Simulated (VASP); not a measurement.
# GaIr (Pm-3m) in VASP: further runs, part 2 of 2

VASP 6.6.1. The steps go on from the part before.

**6. Relaxation of cell and atoms, PBEsol, target pressure 1 GPa, at which the enthalpy is minimised**

This run uses another cell than the first one, of 13.77 Å³/atom.

Contents of INCAR:

```
SYSTEM = GaIr
  ALGO = Normal
  EDIFF = 1E-6
  EDIFFG = -0.002
  ENCUT = 600
  GGA = PS
  IBRION = 2
  ISIF = 3
  ISMEAR = -1
  LASPH = .True.
  LCHARG = .False.
  LREAL = .False.
  LWAVE = .False.
  NELM = 100
  NSW = 100
  PREC = Accurate
  PSTRESS = 10.0
  SIGMA = 0.1
```

Contents of KPOINTS:

```
k-points
0
Gamma
  16 16 16
  0 0 0
```

Contents of POSCAR:

```
GaIr
1.0
    3.0199833308      0.0000000000      0.0000000000
    0.0000000000      3.0199833308      0.0000000000
    0.0000000000      0.0000000000      3.0199833308
Ga Ir
1 1
Direct
    0.0000000000      0.0000000000      0.0000000000
    0.5000000000      0.5000000000      0.5000000000
```

Potentials or basis: VASP PAW PBE potentials, release 64 (Ga_d, Ir).

On the command line:

```console
$ cat potpaw_PBE.64/Ga_d/POTCAR potpaw_PBE.64/Ir/POTCAR > POTCAR
$ mpirun -np 1 vasp_std > vasp.out
```

OUTCAR:

```text
SYSTEM = GaIr
   EDIFF = 1E-6
   EDIFFG = -0.002
   ENCUT = 600
   GGA = PS
   IBRION = 2
   ISIF = 3
   ISMEAR = -1
   LASPH = .True.
   LREAL = .False.
   NELM = 100
   NSW = 100
   PREC = Accurate
   PSTRESS = 10.0

 ion  position               nearest neighbor table
   1  0.000  0.000  0.000-   2 2.62   2 2.62   2 2.62   2 2.62   2 2.62   2 2.62   2 2.62   2 2.62

   2  0.500  0.500  0.500-   1 2.62   1 2.62   1 2.62   1 2.62   1 2.62   1 2.62   1 2.62   1 2.62

  LATTYP: Found a simple cubic cell.
 ALAT       =     3.0199833308

  Lattice vectors:

 A1 = (   3.0199833308,   0.0000000000,   0.0000000000)
 A2 = (   0.0000000000,   3.0199833308,   0.0000000000)
 A3 = (   0.0000000000,   0.0000000000,   3.0199833308)

Analysis of symmetry for initial positions (statically):
=====================================================================
 Subroutine PRICEL returns:
 Original cell was already a primitive cell.

 Routine SETGRP: Setting up the symmetry group for a
 simple cubic supercell.

 Subroutine GETGRP returns: Found 48 space group operations
 (whereof 48 operations were pure point group operations)
 out of a pool of 48 trial point group operations.

The static configuration has the point symmetry O_h .

Analysis of symmetry for dynamics (positions and initial velocities):
=====================================================================
 Subroutine PRICEL returns:
 Original cell was already a primitive cell.

[... 233 lines left out ...]
 Free energy of the ion-electron system (eV)
  ---------------------------------------------------
  ext. energy  EPLUGINS =         0.00000000
  ---------------------------------------------------
  free energy    TOTEN  =       -14.00004272 eV

  energy without entropy =      -13.97674250  energy(sigma->0) =      -13.98839261

 E-fermi :   9.7933     XC(G=0): -13.5739

 val. band max:        9.7880759729   @ k =   0.4375   0.3750   0.3750
 cond. band min:       9.8197242079   @ k =   0.5000   0.4375   0.1250
 fundamental gap:      0.0316482349
 Fermi energy:         9.7932650988

 k-point     1 :       0.0000    0.0000    0.0000
  band No.  band energies     occupation
      1      -5.7432      2.00000
      2      -5.7432      2.00000
      3      -5.4857      2.00000
      4      -5.4857      2.00000
      5      -5.4857      2.00000
      6      -3.1235      2.00000
      7       4.6301      2.00000
      8       4.6301      2.00000
      9       8.3550      2.00000
     10       8.3550      2.00000
     11       8.3550      2.00000
     12      13.6073      0.00000
     13      13.6073      0.00000
     14      13.6073      0.00000
[... 401 lines left out ...]
      2      -5.5716      2.00000
      3      -5.5440      2.00000
      4      -5.4883      2.00000
      5      -5.4751      2.00000
      6       1.4358      2.00000
      7       1.5824      2.00000
      8       5.1662      2.00000
      9       6.1822      2.00000
     10       6.3065      2.00000
     11       8.1942      2.00000
     12      10.0572      0.13335
     13      17.3704      0.00000
     14      18.4941      0.00000
     15      19.8342      0.00000

 [... further k-points ...]

------------------------ aborting loop because EDIFF is reached ----------------------------------------

  FORCE on cell =-STRESS in cart. coord.  units (eV):
  Direction    XX          YY          ZZ          XY          YZ          ZX
  --------------------------------------------------------------------------------------
  -------------------------------------------------------------------------------------
  Total        0.1691936      0.1691936      0.1691936      0.0000000      0.0000000     -0.0000000
  in kB        9.8607496      9.8607496      9.8607496      0.0000000      0.0000000     -0.0000000
  external PRESSURE =      -0.1392504 kB  Pullay stress =      10.0000000 kB
[... 21 lines left out ...]
  energy  without entropy=      -13.9767424979  energy(sigma->0) =      -13.98839261

  enthalpy is  TOTEN    =       -13.8284597779 eV   P V=        0.1715829386

 reached required accuracy - stopping structural energy minimisation
```

OSZICAR:

```text
N       E                     dE             d eps       ncg     rms          rms(c)
DAV:   1     0.132999943684E+03    0.13300E+03   -0.12453E+04  5325   0.275E+03
[... 20 lines left out ...]
       N       E                     dE             d eps       ncg     rms          rms(c)
DAV:   1    -0.140021182547E+02   -0.28759E-02   -0.38273E-02  4992   0.364E+00    0.343E-01
DAV:   2    -0.140004070388E+02    0.17112E-02   -0.45255E-03  5944   0.121E+00    0.111E-01
DAV:   3    -0.140001219769E+02    0.28506E-03   -0.30395E-04  5960   0.439E-01    0.461E-02
DAV:   4    -0.140000504568E+02    0.71520E-04   -0.52807E-05  7217   0.962E-02    0.142E-02
DAV:   5    -0.140000427073E+02    0.77495E-05   -0.11114E-05  5977   0.531E-02    0.147E-03
DAV:   6    -0.140000427165E+02   -0.91577E-08   -0.45594E-07  2601   0.103E-02
   3 F= -.13828460E+02 E0= -.13816810E+02  d E =-.701809E-04
```

CONTCAR:

```text
GaIr
   1.00000000000000
     3.0180624915320782   -0.0000000000000000    0.0000000000000000
    -0.0000000000000000    3.0180624915320782   -0.0000000000000000
     0.0000000000000000   -0.0000000000000000    3.0180624915320782
  Ga              Ir
     1     1
Direct
     0.0000000000000000    0.0000000000000000    0.0000000000000000
     0.5000000000000000    0.5000000000000000    0.5000000000000000

  0.00000000E+00  0.00000000E+00  0.00000000E+00
  0.00000000E+00  0.00000000E+00  0.00000000E+00
```

It took 2.3 min on 1 thread of Intel Xeon 8259CL, shared host; peak memory 0.23 GiB.

What came out:

| Item | Value |
| --- | --- |
| Free energy | -14.0000 eV |
| Relaxed volume | 13.75 Å³/atom |
| Relaxed cell | a = 3.018 Å, b = 3.018 Å, c = 3.018 Å, α = 90.00°, β = 90.00°, γ = 90.00° |
| Space group after relaxing (to 0.1 Å) | Pm-3m (No. 221) |
| Energy change on relaxing (the run minimises the enthalpy) | +0.1 meV/atom |
| Ionic steps | 3 |
| Pressure after relaxing | 1.0 GPa |
| Band gap on the k mesh | zero (bands 11 and 12 overlap by 0.76 eV) |

Step by step:
| step | energy change (eV) | largest force (eV/Å) | pressure (GPa) | volume (Å³) |
| --- | --- | --- | --- | --- |
| 1 | 0.0000 | 0.0000 | 0.58 | 27.54 |
| 2 | 0.0011 | 0.0000 | 1.91 | 27.40 |
| 3 | 0.0003 | 0.0000 | 0.99 | 27.49 |

Final structure:
```
CELL_PARAMETERS angstrom
3.01806 0.00000 0.00000
0.00000 3.01806 0.00000
0.00000 0.00000 3.01806
ATOMIC_POSITIONS crystal
Ga 0.00000 0.00000 0.00000
Ir 0.50000 0.50000 0.50000
```

Levels at points of the mesh, in eV from the Fermi level:
```
           k point  band 7  band 8  band 9  band 10  band 11  band 12  band 13  band 14  band 15
(0.00, 0.00, 0.00)   -5.16   -5.16   -1.44    -1.44    -1.44     3.81     3.81     3.81     9.26
(0.50, 0.00, 0.00)   -8.32   -4.83   -3.62    -3.62    -1.39     0.26     8.75    10.93    10.93
(0.50, 0.50, 0.00)   -4.90   -3.45   -3.45    -2.61    -2.61    -0.17     2.84     3.50     8.35
(0.50, 0.50, 0.50)   -6.68   -6.68   -1.69    -0.07    -0.07     3.47     3.47     3.47     6.27
```

Caveat: the cell is relaxed towards a set pressure, so the run minimises the enthalpy, not the energy; the PAW data sets were made with another functional, which shifts forces and pressure a little; spin-orbit coupling is left out, which moves the levels of the heavy elements.

**7. The runs side by side**

| task | cell | cutoff (eV) | gap on the mesh (eV) | pressure (GPa) |
| --- | --- | --- | --- | --- |
| single point | a = 3.012 Å, 2 atoms | 520 | none | 2.6 |
| single point | a = 3.020 Å, 2 atoms | 520 | none | 0.6 |
| single point | a = 3.016 Å, 2 atoms | 520 | none | 1.6 |
| relaxation of cell and atoms | relaxed from a = 3.004 Å, 2 atoms | 600 | none | 0.0 |
| relaxation of cell and atoms | relaxed to 1 GPa from a = 3.020 Å, 2 atoms | 600 | none | 1.0 |

Alike in all rows: level PBEsol; potentials or basis VASP PAW PBE potentials, release 64 (Ga_d, Ir); no spin polarisation; k mesh 16 × 16 × 16; smearing fermi-dirac 0.1 eV.

Caveats: the PAW data sets were made with another functional, which shifts forces and pressure a little; spin-orbit coupling is left out, which moves the levels of the heavy elements; the cell is relaxed towards a set pressure, so the run minimises the enthalpy, not the energy (at least some runs).

Absolute energies hang on the potentials; compare differences alone.
